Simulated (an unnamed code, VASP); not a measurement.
# Cross-check of Al2Se3O12 (R-3) between VASP and the unnamed code, part 2 of 2

Wanted: the spread between two codes on one cell, functional and k mesh. Of the first pair: The structure shown is the start of the unnamed-code relaxation below; VASP solves that cell, so the two are compared at the walk's first step.

VASP 6.6.1 and the unnamed code.

So far. Step 3 (VASP: single point, PBEsol, start cell, pair 1): The run ends at a pressure of 3.02 GPa, with forces up to 0.55 eV/Å.

## Step 4: Side by side

Known differences besides the potentials themselves: the data sets hold 252 valence electrons in the unnamed code (on its PAW soft_1 files) and 192 in VASP; the cutoff is 420 eV in the unnamed code and 520 eV in VASP (PREC = Accurate, projectors in real space); the unnamed code makes its cores anew for this functional, VASP keeps those of its PBE data sets. Total energies have different zeros and are not compared.

Forces on 7 of the 34 atoms, those with the largest forces and the largest differences (eV/Å; atoms numbered as in POSCAR):

```
atom         unnamed x, y, z            VASP x, y, z
 O12    0.010, 0.182, -0.043    -0.051, 0.552, 0.004
 O15  -0.163, -0.083, -0.043   -0.453, -0.321, 0.004
 O21    -0.153, 0.100, 0.043   -0.504, 0.232, -0.004
 O22   0.048, -0.043, -0.100  -0.155, -0.065, -0.416
 O24   0.153, -0.100, -0.043    0.504, -0.232, 0.004
 O30     0.163, 0.083, 0.043    0.453, 0.321, -0.004
 O33   -0.010, -0.182, 0.043   0.051, -0.552, -0.004
```

The forces differ by 177 meV/Å r.m.s., where the r.m.s. force is 0.080 eV/Å in the unnamed code and 0.234 eV/Å in VASP: the atoms lie near their places of rest in the unnamed code, so a percentage would say little (all taken over all components).

## Step 5: unnamed code: relaxation, PBEsol

This run makes the geometry at which the two programs are then compared. The cell compared in this pair holds 447.62 Å³, against 443.33 Å³ for the pair before.

The structure compared here is the end of the unnamed-code relaxation.

This is the run of step 2 again, met here at its other cell.

## Step 6: VASP: single point, PBEsol, relaxed cell, pair 2

The same cell, functional, mesh and smearing now go to VASP, with its own data sets.

Input file INCAR:

```
SYSTEM = Al2Se3O12
PREC = Accurate
ENCUT = 600
EDIFF = 1E-06
NELM = 120
ISMEAR = -1
SIGMA = 0.01
LREAL = Auto
ALGO = Normal
GGA = PS
NBANDS = 120
LORBIT = 11
LWAVE = .FALSE.
LCHARG = .FALSE.
ISIF = 2
LASPH = .TRUE.
GGA_COMPAT = .FALSE.
EFERMI = MIDGAP
KPAR = 4
```

Input file POSCAR:

```
Al2Se3O12
1.0
    4.1603983126      2.4020070857      7.4652829614
   -4.1603983126      2.4020070857      7.4652829614
    0.0000000000     -4.8040141715      7.4652829614
Al Se O
4 6 24
Direct
    0.3507477494      0.3507477494      0.3507477494
    0.1427101765      0.1427101765      0.1427101765
    0.8572898235      0.8572898235      0.8572898235
    0.6492522506      0.6492522506      0.6492522506
    0.0336235363      0.7513465003      0.4617020243
    0.4617020243      0.0336235363      0.7513465003
    0.7513465003      0.4617020243      0.0336235363
    0.2486534997      0.5382979757      0.9663764637
    0.5382979757      0.9663764637      0.2486534997
    0.9663764637      0.2486534997      0.5382979757
    0.1849446942      0.5237547316      0.4896585340
    0.1238272753      0.8976026428      0.2441802346
    0.0139271174      0.7957127516      0.6297523362
    0.4807522737      0.8181304124      0.7924282846
    0.2441802346      0.1238272753      0.8976026428
    0.4896585340      0.1849446942      0.5237547316
    0.5237547316      0.4896585340      0.1849446942
    0.7924282846      0.4807522737      0.8181304124
    0.2042872484      0.3702476638      0.9860728826
    0.8181304124      0.7924282846      0.4807522737
    0.1023973572      0.7558197654      0.8761727247
    0.3702476638      0.9860728826      0.2042872484
    0.6297523362      0.0139271174      0.7957127516
    0.8976026428      0.2441802346      0.1238272753
    0.1818695876      0.2075717154      0.5192477263
    0.7957127516      0.6297523362      0.0139271174
    0.2075717154      0.5192477263      0.1818695876
    0.4762452684      0.5103414660      0.8150553058
    0.5103414660      0.8150553058      0.4762452684
    0.7558197654      0.8761727247      0.1023973572
    0.5192477263      0.1818695876      0.2075717154
    0.9860728826      0.2042872484      0.3702476638
    0.8761727247      0.1023973572      0.7558197654
    0.8150553058      0.4762452684      0.5103414660
```

Input file KPOINTS:

```
Automatic mesh
0
Gamma
4 4 4
0 0 0
```

The projector-augmented-wave data sets are Al, Se and O (PBE family, release 64).

Command:

```bash
$ mpirun -np 4 vasp_std
```

Numbers of over 12 decimals in the logs are rounded to 6 here.

What it wrote:

```text
[banner, memory and clock lines left out]
running    4 mpi-ranks, on    1 nodes
[...]
[... a notice as in an earlier step ...]

 LDA part: xc-table for (Slater+PW92), standard interpolation
 POSCAR, INCAR and KPOINTS ok, starting setup
[...]
entering main loop
       N       E                     dE             d eps       ncg     rms          rms(c)
DAV:   1     0.142092440377E+04    0.14209E+04   -0.10924E+05  3376   0.167E+03
DAV:   2    -0.130165782071E+03   -0.15511E+04   -0.15088E+04  4144   0.353E+02
DAV:   3    -0.244481051720E+03   -0.11432E+03   -0.11310E+03  4024   0.102E+02
DAV:   4    -0.246634559959E+03   -0.21535E+01   -0.21383E+01  4064   0.146E+01
[...]
DAV:  14    -0.209599309178E+03   -0.30844E-05   -0.99276E-06  4128   0.167E-02    0.875E-03
DAV:  15    -0.209599313579E+03   -0.44006E-05   -0.90919E-06  3952   0.959E-03    0.366E-03
DAV:  16    -0.209599313853E+03   -0.27463E-06   -0.49095E-07  2456   0.410E-03
   1 F= -.20959931E+03 E0= -.20959931E+03  d E =0.000000E+00
```

From OUTCAR (step 6):

```text
  Total        3.6856901      3.6856901      3.5001724     -0.0000030     -0.0000000     -0.0000000
  in kB       13.1923655     13.1923655     12.5283332     -0.0000108     -0.0000000     -0.0000000
  external PRESSURE =      12.9710214 kB  Pullay stress =       0.0000000 kB

 POSITION                                       TOTAL-FORCE (eV/Angst)
 -----------------------------------------------------------------------------------
      0.00000     -0.00000      7.85529         0.000000     -0.000000      0.043787
      0.00000     -0.00000      3.19612         0.000000      0.000000     -0.038568
      0.00000     -0.00000     19.19973         0.000000     -0.000000      0.038568
      0.00000     -0.00000     14.54056         0.000000      0.000000     -0.043787
     -2.98601     -0.33252      9.30676         0.007704     -0.019984     -0.034469
      1.78098     -2.41970      9.30676         0.013455      0.016664     -0.034469
      1.20504      2.75222      9.30676        -0.021159      0.003320     -0.034469
     -1.20504     -2.75222     13.08909         0.021159     -0.003320      0.034469
     -1.78098      2.41970     13.08909        -0.013455     -0.016664      0.034469
      2.98601      0.33252     13.08909        -0.007704      0.019984      0.034469
     -1.40958     -0.65003      8.94608         0.326062     -0.053141     -0.087685
     -3.21921      1.28044      9.44814        -0.060954      0.349994      0.049238
     -3.25254     -1.08058     10.74547        -0.074200     -0.175621      0.298138
     -1.40363     -0.68691     15.61223         0.205904     -0.118956     -0.228551
[...]
-----------------------------------------------------------------------------------
    total drift:                               -0.000000     -0.000000      0.000000

  FREE ENERGIE OF THE ION-ELECTRON SYSTEM (eV)
  ---------------------------------------------------
  free  energy   TOTEN  =      -209.5993138531 eV

  energy  without entropy=     -209.5993138531  energy(sigma->0) =     -209.59931385

[... 1 part as in an earlier step ...]

[... 2 further parts left out ...]
[key lines of the parts left out:]
E-fermi :   2.1843
```

The run ends at a pressure of 1.30 GPa, with forces up to 0.36 eV/Å.

## Step 7: Side by side

What differs besides the data sets and the points named for the pairs above, as far as they apply: the data sets hold 252 valence electrons in the unnamed code (on its PAW soft_1 files) and 192 in VASP; the cutoff is 420 eV in the unnamed code and 600 eV in VASP (PREC = Accurate, projectors in real space); the unnamed code's pressure holds a Pulay correction, VASP's none. Total energies have different zeros and are not compared.

Compared:

```
              quantity  unnamed  VASP  difference
        pressure (GPa)    0.01   1.30       -1.29
gap on the k mesh (eV)   3.458  3.433      +0.026
```

Forces on 7 of the 34 atoms, those with the largest forces and the largest differences (eV/Å; atoms numbered as in POSCAR):

```
atom        unnamed x, y, z           VASP x, y, z
 O12    0.000, 0.002, 0.001   -0.061, 0.350, 0.049
 O15  -0.001, -0.001, 0.001  -0.273, -0.228, 0.049
 O21  -0.002, 0.001, -0.001  -0.334, 0.122, -0.049
 O24   0.002, -0.001, 0.001   0.334, -0.122, 0.049
 O26    0.001, 0.000, 0.000   -0.115, 0.152, 0.298
 O30   0.001, 0.001, -0.001   0.273, 0.228, -0.049
 O33  0.000, -0.002, -0.001  0.061, -0.350, -0.049
```

The forces differ by 168 meV/Å r.m.s., where the r.m.s. force is 0.001 eV/Å in the unnamed code and 0.168 eV/Å in VASP: the atoms lie near their places of rest in the unnamed code, so a percentage would say little (all taken over all components). A gap on the mesh is an upper bound, since the band edges may lie between its points.

## Step 8: Summary of results

```json
{
  "r.m.s. force difference (single point, PBEsol, start cell, pair 1)": "76 % of the r.m.s. force",
  "r.m.s. force difference (single point, PBEsol, relaxed cell, pair 2)": "168 meV/Å",
  "difference in pressure (single point, PBEsol, relaxed cell, pair 2)": "-1.3 GPa"
}
```

In words: The r.m.s. force difference is 76 % of the r.m.s. force (single point, PBEsol, start cell, pair 1), beyond the 3 % picked in this series as the mark of a large difference. The data sets hold unlike numbers of valence electrons (252 in the unnamed code and 192 in VASP), so part of the differences may come from the potentials. What causes the difference of the single point, PBEsol, start cell, pair 1 pair stays open here. By the marks of this series, far apart in the single point, PBEsol, relaxed cell, pair 2 pair: the r.m.s. force difference, 168 meV/Å and the difference in pressure, -1.3 GPa. What causes the difference of the single point, PBEsol, relaxed cell, pair 2 pair stays open here. Such differences can come from data sets, numerical settings and the points named under the comparisons, not from the functional's error against experiment.

[Lines on the potential files, build, host, timing and source positions are cut from VASP's logs without a mark.]

[Logs are printed without paths, hosts, clocks, repeated set-up lines and the standing remarks that a program may print on its own settings, such as how far it seeks lower states.]

[Hosts, paths, dates, database ids (printed as entryN), source tags and the programs' standing remarks are cut or masked in the printed files.]

[VASP runs that did not converge can be left out without a line of their own.]
